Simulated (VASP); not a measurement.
# Ba3Sm (P6_3/mmc) in VASP: reference runs

How does Ba3Sm come out in PBE? The cell is run as given.

All numbers are computed with VASP 6.6.1; they aren't measurements. Logs are shortened: lines on timing, memory, paths and dates and some standing lists are left out, and cuts for length are marked.

## (1) The structure

It takes space group P6_3/mmc (No. 194, hexagonal). Conventional cell: a = 8.486 Å, b = 8.486 Å, c = 6.748 Å, α = 90.00°, β = 90.00°, γ = 120.00°. Sm (site symmetry -6m2) is surrounded by 12 Ba at 4.12 to 4.24 Å. Ba (site symmetry mm2) has 8 Ba at 4.09 to 4.39 Å and 4 Sm at 4.12 to 4.24 Å as nearest neighbours.

The cell comes from a database or a generator and needn't be the stable form of this composition.

## (2) Single point, PBE, collinear spin, ferromagnetic start

INCAR reads:

```
PREC = Accurate
ENCUT = 520
EDIFF = 1E-7
ISMEAR = -1
SIGMA = 0.05
LREAL = F
LASPH = T
NELM = 150
ALGO = Normal
ISIF = 2
LWAVE = F
LCHARG = T
ISPIN = 2
MAGMOM = 5 5 0 0 0 0 0 0
LORBIT = 11
LMAXMIX = 6
GGA = PE
LELF = T
LVHAR = T
NBANDS = 60
```

KPOINTS reads:

```
Automatic mesh
0
Gamma
  4 4 4
```

POSCAR reads:

```
Ba3Sm
1.0
    8.4860944404      0.0000000000      0.0000000000
   -4.2430472202      7.3491733643      0.0000000000
    0.0000000000      0.0000000000      6.7484510000
Sm Ba
2 6
Direct
    0.6666666667      0.3333333333      0.2500000000
    0.3333333333      0.6666666667      0.7500000000
    0.3452419900      0.1726209950      0.7500000000
    0.8273790050      0.1726209950      0.7500000000
    0.8273790050      0.6547580100      0.7500000000
    0.6547580100      0.8273790050      0.2500000000
    0.1726209950      0.8273790050      0.2500000000
    0.1726209950      0.3452419900      0.2500000000
```

Potentials or basis: VASP PAW PBE potentials, release 64 (Sm, Ba_sv).

Command:

```bash
$ cat potpaw_PBE.64/Sm/POTCAR potpaw_PBE.64/Ba_sv/POTCAR > POTCAR
$ mpirun -np 1 vasp_std > vasp.out
```

OUTCAR:

```text
PREC = Accurate
   ENCUT = 520
   EDIFF = 1E-7
   ISMEAR = -1
   LREAL = F
   LASPH = T
   NELM = 150
   ISIF = 2
   ISPIN = 2
   LORBIT = 11
   GGA = PE

 ion  position               nearest neighbor table
   1  0.667  0.333  0.250-   4 4.12   4 4.12   5 4.12   5 4.12   3 4.12   3 4.12
   2  0.333  0.667  0.750-   7 4.12   7 4.12   8 4.12   8 4.12   6 4.12   6 4.12
   3  0.345  0.173  0.750-   5 4.09   4 4.09   1 4.12   1 4.12   8 4.22   8 4.22   7 4.22   7 4.22
                             5 4.39   4 4.39
   4  0.827  0.173  0.750-   5 4.09   3 4.09   1 4.12   1 4.12   6 4.22   6 4.22   8 4.22   8 4.22
                             5 4.39   3 4.39
   5  0.827  0.655  0.750-   3 4.09   4 4.09   1 4.12   1 4.12   6 4.22   6 4.22   7 4.22   7 4.22
                             3 4.39   4 4.39
   6  0.655  0.827  0.250-   8 4.09   7 4.09   2 4.12   2 4.12   5 4.22   5 4.22   4 4.22   4 4.22
                             8 4.39   7 4.39
   7  0.173  0.827  0.250-   8 4.09   6 4.09   2 4.12   2 4.12   3 4.22   3 4.22   5 4.22   5 4.22
                             8 4.39   6 4.39
   8  0.173  0.345  0.250-   6 4.09   7 4.09   2 4.12   2 4.12   3 4.22   3 4.22   4 4.22   4 4.22
                             7 4.39   6 4.39

  LATTYP: Found a hexagonal cell.
 ALAT       =     8.4860944404
 C/A-ratio  =     0.7952363773

  Lattice vectors:

 A1 = (   8.4860944404,   0.0000000000,   0.0000000000)
 A2 = (  -4.2430472202,   7.3491733643,   0.0000000000)
 A3 = (   0.0000000000,   0.0000000000,   6.7484510000)

Analysis of symmetry for initial positions (statically):
=====================================================================
 Subroutine PRICEL returns:
 Original cell was already a primitive cell.

 Routine SETGRP: Setting up the symmetry group for a
 hexagonal supercell.

 Subroutine GETGRP returns: Found 24 space group operations
 (whereof 12 operations were pure point group operations)
 out of a pool of 24 trial point group operations.

The static configuration has the point symmetry D_3d.
 The point group associated with its full space group is D_6h.

Analysis of symmetry for dynamics (positions and initial velocities):
=====================================================================
 Subroutine PRICEL returns:
 Original cell was already a primitive cell.

 Routine SETGRP: Setting up the symmetry group for a
 hexagonal supercell.

 Subroutine GETGRP returns: Found 24 space group operations
 (whereof 12 operations were pure point group operations)
 out of a pool of 24 trial point group operations.

The dynamic configuration has the point symmetry D_3d.
 The point group associated with its full space group is D_6h.

Analysis of structural, dynamic, and magnetic symmetry:
=====================================================================
 Subroutine PRICEL returns:
 Original cell was already a primitive cell.

 Routine SETGRP: Setting up the symmetry group for a
 hexagonal supercell.

 Subroutine GETGRP returns: Found 24 space group operations
 (whereof 12 operations were pure point group operations)
 out of a pool of 24 trial point group operations.

The overall configuration has the point symmetry D_3d.
 The point group associated with its full space group is D_6h.

 Subroutine INISYM returns: Found 24 space group operations
 (whereof 12 operations are pure point group operations),
 and found     1 'primitive' translations

----------------------------------------------------------------------------------------

                                     Primitive cell

  volume of cell :     420.8724

  direct lattice vectors                    reciprocal lattice vectors
     8.486094440  0.000000000  0.000000000     0.117839839  0.068034863  0.000000000
    -4.243047220  7.349173364  0.000000000     0.000000000  0.136069725  0.000000000
     0.000000000  0.000000000  6.748451000     0.000000000  0.000000000  0.148182153

  length of vectors
     8.486094440  8.486094440  6.748451000     0.136069725  0.136069725  0.148182153

  position of ions in fractional coordinates (direct lattice)
     0.666666667  0.333333333  0.250000000
     0.333333333  0.666666667  0.750000000
     0.345241990  0.172620995  0.750000000
     0.827379005  0.172620995  0.750000000
     0.827379005  0.654758010  0.750000000
     0.654758010  0.827379005  0.250000000
     0.172620995  0.827379005  0.250000000
     0.172620995  0.345241990  0.250000000

  ion indices of the primitive-cell ions
   primitive index   ion index
                 1           1
                 2           2
                 3           3
                 4           4
                 5           5
                 6           6
                 7           7
                 8           8

----------------------------------------------------------------------------------------

 KPOINTS: Automatic mesh

Automatic generation of k-mesh.
 Grid dimensions read from file:
 generate k-points for:    4    4    4

 Generating k-lattice:

  Cartesian coordinates                     Fractional coordinates (reciprocal lattice)
     0.029459960  0.017008716  0.000000000     0.250000000  0.000000000  0.000000000
     0.000000000  0.034017431  0.000000000     0.000000000  0.250000000  0.000000000
     0.000000000  0.000000000  0.037045538     0.000000000  0.000000000  0.250000000

  Length of vectors
     0.034017431  0.034017431  0.037045538

  Shift w.r.t. Gamma in fractional coordinates (k-lattice)
     0.000000000  0.000000000  0.000000000

 Subroutine IBZKPT returns following result:
 ===========================================

 Found     12 irreducible k-points:

 Following reciprocal coordinates:
            Coordinates               Weight
  0.000000  0.000000  0.000000      1.000000
  0.250000  0.000000  0.000000      6.000000
  0.500000  0.000000  0.000000      3.000000
  0.250000  0.250000  0.000000      6.000000
  0.000000  0.000000  0.250000      2.000000
  0.250000  0.000000  0.250000     12.000000
  0.500000  0.000000  0.250000      6.000000
  0.250000  0.250000  0.250000     12.000000
  0.000000  0.000000  0.500000      1.000000
  0.250000  0.000000  0.500000      6.000000
  0.500000  0.000000  0.500000      3.000000
  0.250000  0.250000  0.500000      6.000000
   k-points           NKPTS =     12   k-points in BZ     NKDIM =     12   number of bands    NBANDS=     60
   number of dos      NEDOS =    301   number of ions     NIONS =      8
   total plane-waves  NPLWV = 204800
   dimension x,y,z NGX =    64 NGY =   64 NGZ =   50
   dimension x,y,z NGXF=   128 NGYF=  128 NGZF=  100
   ions per type =               2   6
   NGX,Y,Z   is equivalent  to a cutoff of  12.54, 12.54, 12.32 a.u.
   NGXF,Y,Z  is equivalent  to a cutoff of  25.08, 25.08, 24.63 a.u.
 SYSTEM =  unknown system
   PREC   = accura    normal or accurate (medium, high low for compatibility)
   ISTART =      0    job   : 0-new  1-cont  2-samecut
   ICHARG =      2    charge: 1-file 2-atom 10-const
   ISPIN  =      2    spin polarized calculation?
   LNONCOLLINEAR =      F non collinear calculations
   LSORBIT =      F    spin-orbit coupling
   LASPH  =      T    aspherical Exc in radial PAW
   ENCUT  =  520.0 eV  38.22 Ry    6.18 a.u.  15.78 15.78 12.55*2*pi/ulx,y,z
   NELM   =    150;   NELMIN=  2; NELMDL= -5     # of ELM steps
   EDIFF  = 0.1E-06   stopping-criterion for ELM
   LREAL  =      F    real-space projection
   EDIFFG = 0.1E-05   stopping-criterion for IOM
   NSW    =      0    number of steps for IOM
   IBRION =     -1    ionic relax: 0-MD 1-quasi-New 2-CG
   NFREE  =      0    steps in history (QN), initial steepest desc. (CG)
   ISIF   =      2    stress and relaxation
   ISYM   =      2    0-nonsym 1-usesym 2-fastsym
   POTIM  = 0.5000    time-step for ionic-motion
   TEBEG  =    0.0;   TEEND  =   0.0 temperature during run
   PSTRESS=    0.0 pullay stress
   NELECT =      92.0000    total number of electrons
   NUPDOWN=      -1.0000    fix difference up-down
   EMIN   =  10.00;   EMAX   =-10.00  energy-range for DOS
   EFERMI =   0.00;   METHOD = LEGACY
   ISMEAR =    -1;   SIGMA  =   0.05  broadening in eV -4-tet -1-fermi 0-gaus
   EFERMI_NEDOS =   21; number of points for ismear=-14 and -15
   IALGO  =     38    algorithm
   IMIX   =      4    mixing-type and parameters
     AMIX     =   0.40;   BMIX     =  1.00
     AMIX_MAG =   1.60;   BMIX_MAG =  1.00
  volume/ion in A,a.u.               =      52.61       355.02
  Fermi-wavevector in a.u.,A,eV,Ry     =   0.986175  1.863600 13.232223  0.972541
  Thomas-Fermi vector in A             =   2.117536
   LORBIT       =     11    0 simple, 1 ext, 2 COOP (PROOUT), +10 PAW based schemes
   GGA     = PE    functional components
   LHFCALC =     F    Hartree Fock is set to
   AEXX    =    0.0000 exact exchange contribution
   IVDW    =     0    specifies the selected vdW correction
   LEPSILON=     F    determine dielectric tensor
   LRPA    =     F    only Hartree local field effects (RPA)
 spin polarized calculation
  energy-cutoff  :      520.00
  volume of cell :      420.87
 maximum number of plane-waves:     11364
 NGX is ok and might be reduce to    64
   NGX = 31   NGY = 31   NGZ = 25

 number of electron      91.9999996 magnetization      13.1308674

 Free energy of the ion-electron system (eV)
  ---------------------------------------------------
  ext. energy  EPLUGINS =         0.00000000
  ---------------------------------------------------
  free energy    TOTEN  =       -29.33894085 eV

  energy without entropy =      -29.07614185  energy(sigma->0) =      -29.20754135

 E-fermi :   2.0785     XC(G=0):  -8.0023

 val. band max:        2.0782646549   @ k =   0.2500   0.2500   0.0000
 cond. band min:       2.0797203726   @ k =   0.0000   0.0000   0.0000
 fundamental gap:      0.0014557177
 Fermi energy:         2.0785418882

 spin component 1

 k-point     1 :       0.0000    0.0000    0.0000
  band No.  band energies     occupation
      1     -38.2050      1.00000
      2     -38.2049      1.00000
      3     -26.4915      1.00000
      4     -26.4358      1.00000
      5     -26.4342      1.00000
      6     -26.4342      1.00000
[... 721 lines left out ...]
     57       2.6033      0.00003
     58       2.6034      0.00003
 Fermi energy:         2.0785418882

 spin component 2

 k-point     1 :       0.0000    0.0000    0.0000
  band No.  band energies     occupation
      1     -35.5142      1.00000
      2     -35.5141      1.00000
      3     -26.4735      1.00000
      4     -26.4179      1.00000
      5     -26.4167      1.00000
      6     -26.4167      1.00000
[... 721 lines left out ...]
     57       4.6097      0.00000
     58       4.6097      0.00000
 [bands above 58 left out]

------------------------ aborting loop because EDIFF is reached ----------------------------------------

  FORCE on cell =-STRESS in cart. coord.  units (eV):
  Direction    XX          YY          ZZ          XY          YZ          ZX
  --------------------------------------------------------------------------------------
  -------------------------------------------------------------------------------------
  Total        2.1546718      2.1546718      3.2064232      0.0000000      0.0000000      0.0000000
  in kB        8.2024060      8.2024060     12.2062140      0.0000000      0.0000000      0.0000000
  external PRESSURE =       9.5370087 kB  Pullay stress =       0.0000000 kB

 VOLUME and BASIS-vectors are now :
 -----------------------------------------------------------------------------
  energy-cutoff  :      520.00
  volume of cell :      420.87
      direct lattice vectors                 reciprocal lattice vectors
     8.486094440  0.000000000  0.000000000     0.117839839  0.068034863  0.000000000
    -4.243047220  7.349173364  0.000000000     0.000000000  0.136069725  0.000000000
     0.000000000  0.000000000  6.748451000     0.000000000  0.000000000  0.148182153

 POSITION                                       TOTAL-FORCE (eV/Angst)
 -----------------------------------------------------------------------------------
      4.24305      2.44972      1.68711         0.000000     -0.000000     -0.000000
     -0.00000      4.89945      5.06134         0.000000     -0.000000     -0.000000
      2.19732      1.26862      5.06134        -0.143956     -0.083113     -0.000000
      6.28878      1.26862      5.06134         0.143956     -0.083113     -0.000000
      4.24305      4.81193      5.06134         0.000000      0.166226      0.000000
      2.04573      6.08055      1.68711         0.143956      0.083113      0.000000
     -2.04573      6.08055      1.68711        -0.143956      0.083113     -0.000000
      0.00000      2.53724      1.68711         0.000000     -0.166226      0.000000
 -----------------------------------------------------------------------------------
    total drift:                               -0.000001      0.000000     -0.000000

  FREE ENERGIE OF THE ION-ELECTRON SYSTEM (eV)
  ---------------------------------------------------
  free  energy   TOTEN  =       -29.3389408513 eV

  energy  without entropy=      -29.0761418482  energy(sigma->0) =      -29.20754135

 total charge

# of ion       s       p       d       f       tot
--------------------------------------------------
    1        2.079   5.632   0.277   5.635  13.623
    2        2.079   5.632   0.277   5.635  13.623
    3        2.072   5.533   0.347   0.000   7.952
    4        2.072   5.533   0.347   0.000   7.952
    5        2.072   5.533   0.347   0.000   7.952
    6        2.072   5.533   0.347   0.000   7.952
    7        2.072   5.533   0.347   0.000   7.952
    8        2.072   5.533   0.347   0.000   7.952
--------------------------------------------------
tot         16.591  44.460   2.638  11.270  74.958

 magnetization (x)

# of ion       s       p       d       f       tot
--------------------------------------------------
    1       -0.007  -0.088   0.120   5.632   5.657
    2       -0.007  -0.088   0.120   5.632   5.657
    3        0.001   0.004   0.032   0.000   0.037
    4        0.001   0.004   0.032   0.000   0.037
    5        0.001   0.004   0.032   0.000   0.037
    6        0.001   0.004   0.032   0.000   0.037
    7        0.001   0.004   0.032   0.000   0.037
    8        0.001   0.004   0.032   0.000   0.037
--------------------------------------------------
tot         -0.009  -0.153   0.433  11.264  11.535
```

Wall time 67 min (1 thread of Intel Xeon Platinum 8259CL at 2.50GHz (Skylake/Cascade Lake), shared host); peak memory 0.94 GiB.

What came out:

- Free energy: -29.3389 eV
- Pressure: 1.0 GPa
- Largest force: 0.166 eV/Å
- Band gap on the k mesh: none (metal or under the smearing width)
- Net moment: 13.13 μB per cell
- Site moments: Sm +5.66; Ba +0.04 μB
- Valence electrons inside the program's atomic spheres: Sm 13.62; Ba 7.95

Forces on the atoms (eV/Å):
```
Sm   0.000  0.000  0.000
Sm   0.000  0.000  0.000
Ba  -0.144 -0.083  0.000
Ba   0.144 -0.083  0.000
Ba   0.000  0.166  0.000
Ba   0.144  0.083  0.000
Ba  -0.144  0.083  0.000
Ba   0.000 -0.166  0.000
```

Levels at points of the mesh, in eV from the Fermi level:
Spin up:
| k point | band 52 | band 53 | band 54 | band 55 | band 56 | band 57 |
| --- | --- | --- | --- | --- | --- | --- |
| (0.00, 0.00, 0.00) | -0.09 | -0.09 | -0.02 | 0.00 | 0.02 | 0.03 |
| (0.50, 0.00, 0.00) | -0.03 | 0.01 | 0.01 | 0.09 | 0.16 | 0.17 |
| (0.00, 0.00, 0.50) | -0.03 | -0.01 | -0.01 | 0.32 | 0.32 | 0.42 |
| (0.50, 0.00, 0.50) | -0.06 | -0.04 | -0.04 | 0.43 | 0.43 | 0.50 |
Spin down:
| k point | band 38 | band 39 | band 40 | band 41 | band 42 | band 43 |
| --- | --- | --- | --- | --- | --- | --- |
| (0.00, 0.00, 0.00) | -0.54 | -0.37 | -0.37 | -0.33 | -0.03 | -0.03 |
| (0.50, 0.00, 0.00) | -0.07 | 0.05 | 0.06 | 0.20 | 0.39 | 0.45 |
| (0.00, 0.00, 0.50) | -0.64 | -0.64 | -0.64 | 0.65 | 0.65 | 0.65 |
| (0.50, 0.00, 0.50) | -0.40 | -0.16 | -0.16 | 0.69 | 0.69 | 0.74 |

Caveat: the magnetic or orbital state may not be the lowest; spin-orbit coupling is left out, which moves the levels of the heavy elements; without U or exact exchange the f levels are misplaced, which can close gaps and shift moments and volumes. The state reached can hang on the start; a lower one may exist.
